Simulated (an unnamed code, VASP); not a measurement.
# Cross-check of AlN between VASP and the unnamed code, part 3 of 3

One calculation is typed for both programs; each brings its own data sets. How far apart do they land? The cell is taken from a series of runs on this material, whose earlier steps may have relaxed, scaled, displaced or heated it; both programs get it as it stands.

VASP 6.6.1 and the unnamed code.

So far: The structure; VASP: zone-centre phonons, LDA.

## Step 3: unnamed code: zone-centre phonons, LDA

Level of this step: the unnamed code beside VASP: Kohn-Sham DFT, plane waves, LDA (unnamed code).

The unnamed code runs on its default PAW (the set named soft_2) files.

The same cell, functional (in two slightly different forms) and mesh now go to the unnamed code, which takes its cutoff from its data sets.

input.yaml reads:

```yaml
crystal:
  lattice:
    - [3.0599617622, 0.0, 0.0]
    - [-1.5299808811, 2.6500046206, 0.0]
    - [0.0, 0.0, 4.8856834613]
  atoms:
    - { symbol: Al, position: [0.3333333333, 0.6666666667, -0.0013330112] }
    - { symbol: Al, position: [0.6666666667, 0.3333333333, 0.4986669888] }
    - { symbol: "N", position: [0.3333333333, 0.6666666667, 0.3813330112] }
    - { symbol: "N", position: [0.6666666667, 0.3333333333, 0.8813330112] }
kpoints:
  mp_grid: { grid: [9, 9, 6] }
hamiltonian:
  xc: lda
scf:
  occupations: { method: fixed }
output:
  eigenvalues: true
phonons:
  method: dfpt
  dielectric: true
  rigid_motions: translations
  qmesh: [3, 3, 2]
  temperatures: { t_max: 1000, t_step: 50 }
  qpath:
    path:
      - [[0.0, 0.0, 0.0], [0.5, 0.0, 0.0], [0.33333333, 0.33333333, 0.0], [0.0, 0.0, 0.0], [0.0, 0.0, 0.5], [0.5, 0.0, 0.5], [0.33333333, 0.33333333, 0.5], [0.0, 0.0, 0.5]]
      - [[0.5, 0.0, 0.5], [0.5, 0.0, 0.0]]
      - [[0.33333333, 0.33333333, 0.5], [0.33333333, 0.33333333, 0.0]]
    npoints: 10
```

Run with:

```sh
> dft run input.yaml --threads 4 --pin off --max-ram 8192MiB --backend cpu --events-out ev --progress --plain --runs-dir out
```

Numbers of over 12 decimals in the logs are rounded to 6 here.

The log of the run:

```text
Warning: phonons: the dynamical matrix that this run interpolates holds no multipole term above the dipole-dipole one, and a site of this crystal is no centre of inversion, so its interpolated transverse optical and acoustic branches and sound speeds can stay off near Gamma, and the density of states and the thermodynamics with them. What a run solves at a wave vector of phonons.qpoints, Gamma apart, where the deck admits one, is free of this, and under fd what a larger phonons.supercell samples
Engine: dft, aarch64-unknown-linux-gnu
Pseudopotentials: kind: paw
Pseudopotential: Al, paw, valence charge 3, recommended cutoff 420 eV (normal), Al.paw
Pseudopotential: N, paw, valence charge 5, recommended cutoff 420 eV (normal), N.paw
Functional definition: SPW92
  exchange = slater_x
  correlation = pw_c
Crystal: 4 atoms, lattice volume = 39.618 Å³
Basis set: ecut = 420 eV, 773 PW (Γ), exchange–correlation on 48×48×72 points (8 copies of the dense FFT grid, shifted against one another)
Bands: 12, of which v1, the nominal top of the filled ones, is band 8 counted from 1 (7 counted from 0)
Symmetry: 12 space group operations
k-points: 140 of 486 (irreducible under 2 space group operations, time reversal used)
Non-local potential: Al, projectors of the file, l = 0: 2, l = 1: 2, l = 2: 1
Non-local potential: N, projectors of the file, l = 0: 2, l = 1: 2, l = 2: 1
PAW form: soft (Blöchl's): semilocal exchange-correlation on the pseudo side does not see the compensation charge
PAW frozen core: Al, regenerated for the run's functional, and the local potential with it (the file was generated under x = pbe(κ = 0.804, μ = 0.219515), c = pbe(β = 0.066725))
PAW frozen core: N, regenerated for the run's functional, and the local potential with it (the file was generated under x = pbe(κ = 0.804, μ = 0.219515), c = pbe(β = 0.066725))
PAW one-centre angular grid: Al, 110 points (default); XC on 64 Gauss nodes
PAW one-centre angular grid: N, 110 points (default); XC on 64 Gauss nodes
Initial density: superposition of atomic densities (neutral atoms: chi_scale 0, normalization atom), corrected by the library's trained network
Initial wavefunctions: pseudopotential atomic-orbital guess
Functional: x = slater, c = lda
SCF iter   1: F=—  HF=-1779.701957 eV  |F-HF|=—  |Δ(HF+E_count)|=         —  Δρ=9.62e-3  dr2=4.10e-2  ethr=1.77e-3  ⟨swp⟩=5.0  Hψ=9400  notcnv=0  defer=272
preconditioner: auto → none  [insulator: Δε(μ)=4.597 eV  Ē_g=13.313 eV  n_scr=2 (ndim 8)  ℏωp=23.6 eV  f_vac=0.000  ε∞_Penn≈4.1]
SCF iter   2: F=—  HF=-1779.690820 eV  |F-HF|=—  |Δ(HF+E_count)|=   1.11e-2  Δρ=4.93e-3  dr2=5.15e-3  ethr=2.56e-4  ⟨swp⟩=2.6  Hψ=3978  notcnv=0  defer=280
SCF iter   3: F=—  HF=-1779.689098 eV  |F-HF|=—  |Δ(HF+E_count)|=   1.72e-3  Δρ=1.52e-3  dr2=3.88e-4  ethr=3.22e-5  ⟨swp⟩=2.0  Hψ=2810  notcnv=0  defer=280
SCF iter   4: F=—  HF=-1779.688908 eV  |F-HF|=—  |Δ(HF+E_count)|=   1.91e-4  Δρ=1.37e-4  dr2=2.77e-6  ethr=2.43e-6  ⟨swp⟩=2.4  Hψ=2800  notcnv=0  defer=280
SCF iter   5: F=—  HF=-1779.688906 eV  |F-HF|=—  |Δ(HF+E_count)|=   1.48e-6  Δρ=6.89e-6  dr2=6.91e-9  ethr=1.73e-8  ⟨swp⟩=2.3  Hψ=2800  notcnv=0  defer=7
SCF iter   6: F=—  HF=-1779.688906 eV  |F-HF|=—  |Δ(HF+E_count)|=   9.79e-8  Δρ=7.87e-7  dr2=1.06e-10  ethr=4.32e-11  ⟨swp⟩=2.0  Hψ=2699  notcnv=0  defer=7
SCF iter   7: F=-1779.688906 eV  HF=-1779.688906 eV  |F-HF|=4.32e-12  |Δ(HF+E_count)|=  2.27e-13  Δρ=1.37e-7  dr2=5.21e-12  ethr=1.00e-12  ⟨swp⟩=5.9  Hψ=8784  notcnv=0
SCF 1 converged in 7 iterations: F = -1779.688906 eV  dr2 = 5.21e-12
  greatest PAW one-centre occupation: 0.784 electrons in one spin orbital (limit 2), on the N atom at site 3 (counted from 0), in its partial waves of l = 0
NSCF: frozen V_eff on 4 k-points
DFPT response loops at Γ: preconditioner auto → none (the input reference at scf.mixing.eps_inf says where Resta's filter doesn't serve); β = 0.50; Broyden in place of MSR1
── the response to a field inside a basis, on 10×10×6 k-points: an SCF that follows is theirs, and a resumed run solves both again ──
Bands: 9, of which v1, the nominal top of the filled ones, is band 8 counted from 1 (7 counted from 0)
k-points: 90 of 600 (irreducible under 4 space group operations, time reversal used)
Initial density: handed on by an earlier stage of this run
Initial wavefunctions: pseudopotential atomic-orbital guess (no wavefunctions were taken with the density)
Eigensolver: Dense (90 Hₖ)
SCF iter   1: F=—  HF=-1779.695233 eV  |F-HF|=—  |Δ(HF+E_count)|=         —  Δρ=6.28e-4  dr2=2.23e-5  ethr=1.00e-1
preconditioner: auto → none  [insulator: Δε(μ)=5.073 eV  Ē_g=11.405 eV  n_scr=2 (ndim 8)  ℏωp=23.6 eV  f_vac=0.000  ε∞_Penn≈5.3]
SCF iter   2: F=—  HF=-1779.695233 eV  |F-HF|=—  |Δ(HF+E_count)|=   1.22e-7  Δρ=2.97e-4  dr2=6.13e-6  ethr=1.39e-7
SCF iter   3: F=—  HF=-1779.695234 eV  |F-HF|=—  |Δ(HF+E_count)|=   1.26e-6  Δρ=1.07e-4  dr2=1.71e-6  ethr=3.83e-8
SCF iter   4: F=-1779.695233 eV  HF=-1779.695233 eV  |F-HF|=6.40e-10  |Δ(HF+E_count)|=   3.54e-7  Δρ=8.33e-6  dr2=7.50e-9  ethr=1.07e-8
SCF 1 converged in 4 iterations: F = -1779.695233 eV  dr2 = 7.50e-9
DFPT response loops at Γ: mixed as the last ones told, above
NSCF: frozen V_eff on 48 k-points
NSCF: frozen V_eff on 280 k-points
[...]
E_vxc        = -216.816255  (∫ρ·V_xc dr)
  E_paw        = -1124.697935  (= ΣΔE_a)
  E_vpaw       = -50.030256  (= ΣTr[D̂ρ^β])
  E_aug_tail   = 0.000180  (compensation charges beyond the density's cutoff)
  E_ewald      = -602.346730
  E_core_change = 0.271521  (= ΣΔE_core)
  E_smearing   = -0.000000  (= −TS)
  E_closure    = -0.000000  (closes the sum)
  Σ components = -1779.688906   (vs F -1779.688906, Δ=0.00e0)
--- Band table (eV; the first three rows and the last of 140) ---
  k-point 0: bands = [... 4 lower, 6.5203, 7.1923, 7.1923, 7.4551, 12.1299, 14.4212, 18.3628, 18.7428]
  k-point 1: bands = [... 4 lower, 6.5630, 6.8569, 7.1450, 7.1450, 12.5989, 14.4990, 18.1790, 18.7077]
  k-point 2: bands = [... 4 lower, 6.6809, 6.6809, 7.0166, 7.0166, 13.5226, 14.5920, 17.8784, 18.7582]
  k-point 139: bands = [... 4 lower, 4.7332, 4.7332, 6.3298, 6.3298, 14.1104, 14.1104, 16.9485, 16.9485]
--- Phonons (Γ-DFPT): 4 representative perturbations + reference, on 140 of 486 k-points (Σ response iterations 12) ---
  k mesh reduced under 2 symmetry operations, with k and −k counted as one. Each operation leaves every solved perturbation unchanged. A smaller set is not considered because the run solves the response to a homogeneous field
  ASR residual: 6.731e-5 → 0.000e0 eV/Å²; symmetrization residual: 4.465e-6 eV/Å²
  ASR residual per site (eV/Å²): 2.22e-5 2.22e-5 6.73e-5 6.73e-5
  Γ frequencies (cm⁻¹): 0.00 0.00 0.00 239.30 239.30 568.24 645.79 700.28 700.28 708.71 708.71 754.13
  ε∞ (high-frequency dielectric tensor):
        4.345959     0.000000    -0.000000
        0.000000     4.345959     0.000000
       -0.000000     0.000000     4.572588
  ε⁰ (static dielectric tensor: ions relaxed, cell fixed):
        7.756071     0.000000    -0.000000
        0.000000     7.756071     0.000000
       -0.000000     0.000000     9.238107
  ε⁰ − ε∞ (ionic part):
        3.410112     0.000000    -0.000000
        0.000000     3.410112     0.000000
       -0.000000     0.000000     4.665520
  softest optical mode at Γ: 239.30 cm⁻¹; the repairs (sum rule, projections) moved no ω² at Γ by more than (1.53 cm⁻¹)²
  Born effective charges Z* (e; rows j = field, columns β = displacement):
    site 0:
         2.52142    0.00000   -0.00000
         0.00000    2.52142    0.00000
        -0.00000    0.00000    2.68742
    site 1:
         2.52142    0.00000   -0.00000
        -0.00000    2.52142    0.00000
        -0.00000    0.00000    2.68742
    site 2:
        -2.52142   -0.00000    0.00000
         0.00000   -2.52142   -0.00000
         0.00000   -0.00000   -2.68742
    site 3:
        -2.52142    0.00000    0.00000
        -0.00000   -2.52142   -0.00000
         0.00000   -0.00000   -2.68742
  Z* charge neutrality: 1.071e-3 e pre-enforcement
  solved inside a basis spanned on kpoints, on 10×10×6 k-points, its susceptibility summed on 16×16×8: ε∞ is read to err by 1.4e-2, Z* by 1.0e-2 e (field_mesh: kpoints solves on kpoints); Z* is corrected for what the basis lacks
  optical modes at Γ without the LO–TO term, one row a degenerate level:
      ω (cm⁻¹)  modes    IR ((D/Å)²/amu)
        239.30      2             0.0000
        568.24      1             0.0000
        645.79      1            36.1421
[...]
optical modes at Γ + LO–TO along q̂ = [1.0000, 0.0000, 0.0000]:
      ω (cm⁻¹)  modes    IR ((D/Å)²/amu)
[...]
optical modes at Γ + LO–TO along q̂ = [0.0000, 1.0000, 0.0000]:
      ω (cm⁻¹)  modes    IR ((D/Å)²/amu)
[...]
754.13      1             0.0000
        946.77      1            31.8150
  optical modes at Γ + LO–TO along q̂ = [0.0000, 0.0000, 1.0000]:
      ω (cm⁻¹)  modes    IR ((D/Å)²/amu)
        239.30      2             0.0000
        568.24      1             0.0000
        700.28      2             0.0000
        708.71      2            63.6300
        754.13      1             0.0000
        917.92      1            36.1421
--- Phonons (arbitrary-q DFPT): 6 irreducible q on the 3×3×2 mesh ---
  q = [0.0000, 0.0000, 0.0000] (star 1, of the zone-centre solve; hermiticity 1.93e-7, symmetrization 1.05e-7): -0.00 0.00 0.00 239.30 239.30 568.24 645.79 700.28 700.28 708.71 708.71 754.13
  q = [0.0000, 0.0000, -0.5000] (star 1, 4 solved perturbations in 404 linear systems a pass and spin channel, the states on 140 of 486 k-point pairs; hermiticity 1.04e-7, symmetrization 5.26e-11): 175.19 175.19 175.19 175.19 360.95 360.95 703.37 703.37 703.37 703.37 858.79 858.79
  q = [0.0000, 0.3333, 0.0000] (star 6, 12 solved perturbations on 270 of 486 k-point pairs; hermiticity 1.58e-7, symmetrization 3.74e-8): 195.60 240.50 323.79 412.22 439.32 524.85 660.14 699.61 700.46 715.00 759.08 856.97
  q = [0.0000, 0.3333, -0.5000] (star 6, 12 solved perturbations on 270 of 486 k-point pairs; hermiticity 1.58e-7, symmetrization 2.81e-8): 273.14 273.14 275.49 275.49 510.95 510.95 698.07 698.07 707.05 707.05 814.21 814.21
  q = [0.3333, 0.3333, 0.0000] (star 2, 4 solved perturbations in 696 linear systems a pass and spin channel, the states on 252 of 486 k-point pairs; hermiticity 1.16e-7, symmetrization 8.63e-9): 361.77 361.77 366.60 464.35 485.19 485.19 681.48 681.48 731.54 731.54 742.97 773.09
  q = [0.3333, 0.3333, -0.5000] (star 2, 4 solved perturbations in 696 linear systems a pass and spin channel, the states on 252 of 486 k-point pairs; hermiticity 1.31e-7, symmetrization 1.91e-8): 241.77 241.77 425.04 425.04 567.42 567.42 667.99 667.99 728.32 728.32 759.33 759.33
  sum rule: each row above includes the acoustic sum rule's correction from the zone centre's row sums; it moved no ω² by more than (1.14 cm⁻¹)²
  mesh force constants: q→R imaginary residual 0.00e0; ASR residual 6.731e-5 → 0.000e0 eV/Å²; symmetrization residual 2.842e-14 eV/Å²
  interpolated dispersion: 94 rows × 12 modes
  density of states and harmonic sums: on the 24×24×14 q-mesh, interpolated from the force constants of a 3×3×2 supercell (with the dipole–dipole term)
  largest difference from the sums on the solved wave vectors: F 2.44e-2 eV, S 3.90e-5 and C_V 1.40e-5 eV/K
  zero-point energy: 0.404958 eV/cell   skipped modes (ω ≤ 0): 3   left out of the sums: 3.10e-5 of the cell's modes: C_V's classical limit lies that fraction below 3 k_B per atom; for a crystal, a wire or a layer, F and S can be off by more, and a phonons.interpolated_qmesh denser along its periods is the remedy for the sampling
[key lines of the parts left out:]
SCF converged after 7 iterations
Free energy (F): -1779.688906 eV
Fermi energy:    7.455074 eV
```

Elapsed: 80 s, on 4 threads of Arm Neoverse V2, shared host; peak memory 0.69 GiB.

In the SCF lines HF is the Harris–Foulkes energy and dr2 the Hartree energy of the density residual, in eV; the loop may stop once dr2 is under the threshold and the program's other checks hold. Hψ counts applications of the Hamiltonian.

## Step 4: Differences

Known differences besides the potentials themselves: the two LDA forms differ slightly; fixed occupations in the unnamed code, narrow Gaussian smearing in VASP; VASP's run holds the zone centre alone; VASP's response is taken on the typed mesh, the unnamed code refines its own for the field response alone; the cutoff is 420 eV in the unnamed code and 600 eV in VASP; VASP's log shows a relativistic correction to its local exchange, the unnamed code's none. Total energies have different zeros and are not compared.

The two programs side by side:

```
                                     quantity  unnamed  VASP  difference
                                        ε∞ xx    4.35   4.34     +0.07 %
                                        ε∞ yy    4.35   4.34     +0.07 %
                                        ε∞ zz    4.57   4.57     +0.11 %
Born charge of Al1 (mean of the diagonal) (e)    2.58   2.56       +0.02
 Born charge of N3 (mean of the diagonal) (e)   -2.58  -2.56       -0.02
                   optical mode 1 to 2 (cm⁻¹)   239.3  239.1     +0.09 %
                        optical mode 3 (cm⁻¹)   568.2  570.0     -0.30 %
                        optical mode 4 (cm⁻¹)   645.8  652.1     -0.96 %
                   optical mode 5 to 6 (cm⁻¹)   700.3  707.6     -1.03 %
                   optical mode 7 to 8 (cm⁻¹)   708.7  715.2     -0.91 %
                        optical mode 9 (cm⁻¹)   754.1  759.7     -0.74 %
```

Modes are paired by rising frequency, not by their patterns, so a pair may set unlike modes beside each other; they are those without the splitting of longitudinal modes.

## Step 5: Results

| Quantity | Value |
| --- | --- |
| r.m.s. difference of the optical zone-centre modes, each program's sorted by frequency (zone-centre phonons, LDA) | 5.4 cm⁻¹ |
| difference in optical mode 5 to 6 (zone-centre phonons, LDA) | -1.0 % |

What this shows: The r.m.s. difference of the optical zone-centre modes, each program's sorted by frequency is 5.4 cm⁻¹ (zone-centre phonons, LDA). Among the rows given in per cent, the largest difference of the zone-centre phonons, LDA pair is in optical mode 5 to 6, -1.0 %. Such differences can come from data sets, numerical settings and the points named under the comparisons, not from the functional's error against experiment.

[Lines on the potential files, build, host, timing and source positions are cut from VASP's logs without a mark.]

[Logs are printed without paths, hosts, clocks, repeated set-up lines and the standing remarks that a program may print on its own settings, such as how far it seeks lower states.]

[Hosts, paths, dates, database ids (printed as entryN), source tags and the programs' standing remarks are cut or masked in the printed files.]

[VASP runs that did not converge can be left out without a line of their own.]
